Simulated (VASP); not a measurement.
# Ce2BiO2 (I4/mmm) in VASP: single point with r2SCAN+rVV10

Aim: the single point of Ce2BiO2 with r2SCAN+rVV10.

Program: VASP 6.6.1. These are calculated values, not measurements. Logs are shortened: lines on timing, memory, paths and dates and some standing lists are left out, and cuts for length are marked.

## Step 1: The cell of the first run

Symmetry: I4/mmm, No. 139, tetragonal system. The conventional cell has a = 4.027 Å, b = 4.027 Å, c = 13.202 Å, α = 90.00°, β = 90.00°, γ = 90.00°. Ce (site symmetry 4mm) has 4 O at 2.34 Å within 3.1 Å. Within 4.7 Å of Bi (site symmetry 4/mmm) lie 10 Ce at 3.55 to 4.48 Å and 8 O at 3.87 Å and 4 Bi at 4.03 Å. Within 3.1 Å of O (site symmetry -4m2) lie 4 Ce at 2.34 Å and 4 O at 2.85 Å.

## Step 2: Single point, r2SCAN+rVV10, collinear spin, ferromagnetic start

POSCAR reads:

```
Ce2BiO2
1.0
   -2.0137150746      2.0137150746      6.6010176210
    2.0137150746     -2.0137150746      6.6010176210
    2.0137150746      2.0137150746     -6.6010176210
Ce Bi O
2 1 2
Direct
    0.3396916381      0.3396916381      0.0000000000
    0.6603083619      0.6603083619      0.0000000000
    0.0000000000      0.0000000000      0.0000000000
    0.2500000000      0.7500000000      0.5000000000
    0.7500000000      0.2500000000      0.5000000000
```

INCAR.step1 reads:

```
SYSTEM = Ce2BiO2
PREC = Accurate
ENCUT = 520
ISMEAR = 0
SIGMA = 0.1
LREAL = .False.
LASPH = .True.
NELM = 150
ISPIN = 2
MAGMOM = 1 1 0 0 0
LMAXMIX = 6
NBANDS = 38
GGA = PE
ALGO = Normal
EDIFF = 1E-4
LWAVE = .True.
LCHARG = .False.
KPAR = 4
```

INCAR.step2 reads:

```
SYSTEM = Ce2BiO2
PREC = Accurate
ENCUT = 520
EDIFF = 1E-6
ISMEAR = 0
SIGMA = 0.1
LREAL = .False.
LASPH = .True.
NELM = 150
ALGO = Normal
ISIF = 2
LWAVE = .False.
LCHARG = .False.
ISPIN = 2
MAGMOM = 1 1 0 0 0
LORBIT = 11
LMAXMIX = 6
METAGGA = R2SCAN
LMIXTAU = .True.
LUSE_VDW = .True.
IVDW_NL = 2
BPARAM = 11.95
CPARAM = 0.0093
NBANDS = 38
ISTART = 1
KPAR = 4
```

KPOINTS reads:

```
Automatic mesh
0
Gamma
  10 10 10
  0 0 0
```

Potentials or basis: VASP PAW PBE potentials, release 64 (Ce, Bi_d, O).

Started as:

```
cat potpaw_PBE.64/Ce/POTCAR potpaw_PBE.64/Bi_d/POTCAR potpaw_PBE.64/O/POTCAR > POTCAR
cp INCAR.step1 INCAR
mpirun -np 4 vasp_std > vasp.out
cp INCAR.step2 INCAR
mpirun -np 4 vasp_std > vasp.out
```

OUTCAR:

```text
SYSTEM = Ce2BiO2
   PREC = Accurate
   ENCUT = 520
   EDIFF = 1E-6
   ISMEAR = 0
   LREAL = .False.
   LASPH = .True.
   NELM = 150
   ISIF = 2
   ISPIN = 2
   LORBIT = 11
   METAGGA = R2SCAN
   IVDW_NL = 2
   BPARAM = 11.95
   ISTART = 1

 ion  position               nearest neighbor table
   1  0.340  0.340  0.000-   4 2.34   5 2.34   4 2.34   5 2.34   3 3.55   3 3.55   3 3.55   3 3.55

   2  0.660  0.660  0.000-   4 2.34   5 2.34   4 2.34   5 2.34   3 3.55   3 3.55   3 3.55   3 3.55

   3  0.000  0.000  0.000-   2 3.55   2 3.55   2 3.55   1 3.55   2 3.55   1 3.55   1 3.55   1 3.55

   4  0.250  0.750  0.500-   1 2.34   2 2.34   1 2.34   2 2.34
   5  0.750  0.250  0.500-   1 2.34   2 2.34   1 2.34   2 2.34

  LATTYP: Found a body centered tetragonal cell.
 ALAT       =     4.0274301492
 C/A-ratio  =     3.2780296002

  Lattice vectors:

 A1 = (  -2.0137150746,   2.0137150746,   6.6010176210)
 A2 = (   2.0137150746,  -2.0137150746,   6.6010176210)
 A3 = (   2.0137150746,   2.0137150746,  -6.6010176210)

Analysis of symmetry for initial positions (statically):
=====================================================================
 Subroutine PRICEL returns:
 Original cell was already a primitive cell.

 Routine SETGRP: Setting up the symmetry group for a
 body centered tetragonal supercell.

 Subroutine GETGRP returns: Found 16 space group operations
 (whereof 16 operations were pure point group operations)
 out of a pool of 16 trial point group operations.

The static configuration has the point symmetry D_4h.

Analysis of symmetry for dynamics (positions and initial velocities):
=====================================================================
 Subroutine PRICEL returns:
 Original cell was already a primitive cell.

 Routine SETGRP: Setting up the symmetry group for a
 body centered tetragonal supercell.

 Subroutine GETGRP returns: Found 16 space group operations
 (whereof 16 operations were pure point group operations)
 out of a pool of 16 trial point group operations.

The dynamic configuration has the point symmetry D_4h.

Analysis of structural, dynamic, and magnetic symmetry:
=====================================================================
 Subroutine PRICEL returns:
 Original cell was already a primitive cell.
[... 145 lines left out ...]
   LEPSILON=     F    determine dielectric tensor
   LRPA    =     F    only Hartree local field effects (RPA)
 spin polarized calculation
 Gauss-broadening in eV      SIGMA  =   0.10
  energy-cutoff  :      520.00
  volume of cell :      107.07
 maximum number of plane-waves:      2912
 NGX is ok and might be reduce to    54
   NGX = 27   NGY = 27   NGZ = 27

 number of electron      50.9999997 magnetization       1.4301635

 Free energy of the ion-electron system (eV)
  ---------------------------------------------------
  ext. energy  EPLUGINS =         0.00000000
  ---------------------------------------------------
  free energy    TOTEN  =      -145.29264119 eV

  energy without entropy =     -145.25911383  energy(sigma->0) =     -145.27587751

 E-fermi :   7.3612     XC(G=0): -11.1576

 val. band max:        7.3600814815   @ k =  -0.2000   0.2000   0.0000
 cond. band min:       7.3648852519   @ k =   0.4000   0.3000   0.0000
 fundamental gap:      0.0048037704
 Fermi energy:         7.3611821228

 spin component 1

 k-point     1 :       0.0000    0.0000    0.0000
  band No.  band energies     occupation
      1     -28.7311      1.00000
      2     -28.5153      1.00000
      3     -15.1056      1.00000
      4     -15.0917      1.00000
      5     -15.0647      1.00000
      6     -15.0647      1.00000
[... 949 lines left out ...]
     36       8.8197      0.00000
     37       8.8640      0.00000

 [... further k-points ...]

 spin component 2

 k-point     1 :       0.0000    0.0000    0.0000
  band No.  band energies     occupation
      1     -28.3439      1.00000
      2     -28.1157      1.00000
      3     -15.1152      1.00000
      4     -15.0996      1.00000
      5     -15.0761      1.00000
      6     -15.0761      1.00000
[... 949 lines left out ...]
     36       8.9270      0.00000
     37       8.9877      0.00000

 [... further k-points ...]

 [bands above 37 left out]

------------------------ aborting loop because EDIFF is reached ----------------------------------------

  FORCE on cell =-STRESS in cart. coord.  units (eV):
  Direction    XX          YY          ZZ          XY          YZ          ZX
  --------------------------------------------------------------------------------------
  -------------------------------------------------------------------------------------
  Total       -0.6467837     -0.6467837     -0.5688394      0.0000000      0.0000000      0.0000000
  in kB       -9.6783815     -9.6783815     -8.5120334      0.0000000      0.0000000      0.0000000
  external PRESSURE =      -9.2895988 kB  Pullay stress =       0.0000000 kB

 VOLUME and BASIS-vectors are now :
 -----------------------------------------------------------------------------
  energy-cutoff  :      520.00
  volume of cell :      107.07
      direct lattice vectors                 reciprocal lattice vectors
    -2.013715075  2.013715075  6.601017621     0.000000000  0.248297292  0.075745897
     2.013715075 -2.013715075  6.601017621     0.248297292  0.000000000  0.075745897
     2.013715075  2.013715075 -6.601017621     0.248297292  0.248297292  0.000000000

 POSITION                                       TOTAL-FORCE (eV/Angst)
 -----------------------------------------------------------------------------------
      0.00000      0.00000      4.48462         0.000000      0.000000      0.269845
      0.00000      0.00000      8.71741         0.000000      0.000000     -0.269845
      0.00000      0.00000      0.00000        -0.000000     -0.000000     -0.000000
      2.01372      0.00000      3.30051        -0.000000     -0.000000     -0.000000
      0.00000      2.01372      3.30051        -0.000000     -0.000000      0.000000
 -----------------------------------------------------------------------------------
    total drift:                                0.000000     -0.000000     -0.000000

  FREE ENERGIE OF THE ION-ELECTRON SYSTEM (eV)
  ---------------------------------------------------
  free  energy   TOTEN  =      -145.2926411944 eV

  energy  without entropy=     -145.2591138315  energy(sigma->0) =     -145.27587751

 total charge

# of ion       s       p       d       f       tot
--------------------------------------------------
    1        2.096   5.779   0.722   1.098   9.695
    2        2.096   5.779   0.722   1.098   9.695
    3        1.410   1.649   9.865   0.000  12.924
    4        1.576   3.490   0.000   0.000   5.066
    5        1.576   3.490   0.000   0.000   5.066
--------------------------------------------------
tot          8.754  20.187  11.309   2.197  42.447

 magnetization (x)

# of ion       s       p       d       f       tot
--------------------------------------------------
    1       -0.001  -0.012   0.019   0.736   0.742
    2       -0.001  -0.012   0.019   0.736   0.742
    3       -0.001  -0.055   0.001   0.000  -0.055
    4       -0.002  -0.031   0.000   0.000  -0.032
    5       -0.002  -0.031   0.000   0.000  -0.032
--------------------------------------------------
tot         -0.006  -0.141   0.040   1.472   1.365
```

It took 29 min on 4 MPI ranks of Intel Xeon 6975P-C (Granite Rapids), shared host; peak memory 1.6 GiB.

Results:

| Item | Value |
| --- | --- |
| Free energy | -145.2926 eV |
| Pressure | -0.9 GPa |
| Largest force | 0.270 eV/Å |
| Net moment | 1.43 μB per cell |
| Site moments | Ce +0.74; Bi -0.06; O -0.03 μB |
| Valence electrons inside the program's atomic spheres | Ce 9.70; Bi 12.92; O 5.07 |

Forces on the atoms (eV/Å):
```
Ce   0.000  0.000  0.270
Ce   0.000  0.000 -0.270
Bi   0.000  0.000  0.000
O    0.000  0.000  0.000
O    0.000  0.000  0.000
```

Levels at points of the mesh, in eV from the Fermi level:
Spin up:
```tsv
k point	band 24	band 25	band 26	band 27	band 28	band 29
(0.00, 0.00, 0.00)	-0.22	0.27	0.36	0.40	0.40	0.40
(0.50, 0.00, 0.00)	-1.50	-0.10	-0.08	-0.04	0.38	0.41
(0.50, 0.50, 0.00)	-2.75	-1.55	-0.11	0.02	0.36	0.41
(0.50, 0.50, 0.50)	-0.16	0.05	0.05	0.27	0.30	0.31
```
Spin down:
| k point | band 23 | band 24 | band 25 | band 26 | band 27 | band 28 |
| --- | --- | --- | --- | --- | --- | --- |
| (0.00, 0.00, 0.00) | -1.12 | 0.36 | 0.36 | 0.86 | 0.86 | 0.98 |
| (0.50, 0.00, 0.00) | -2.85 | -1.54 | 0.31 | 0.83 | 0.94 | 0.95 |
| (0.50, 0.50, 0.00) | -2.80 | -2.80 | -1.47 | 0.80 | 0.86 | 1.05 |
| (0.50, 0.50, 0.50) | -2.31 | 0.17 | 0.17 | 0.86 | 1.02 | 1.02 |

Caveat: the magnetic or orbital state may not be the lowest; the PAW data sets were made with another functional, which shifts forces and pressure a little; spin-orbit coupling is left out, which moves the levels of the heavy elements; without U or exact exchange the f levels are misplaced, which can shift volumes. The state reached can hang on the start; a lower one may exist.
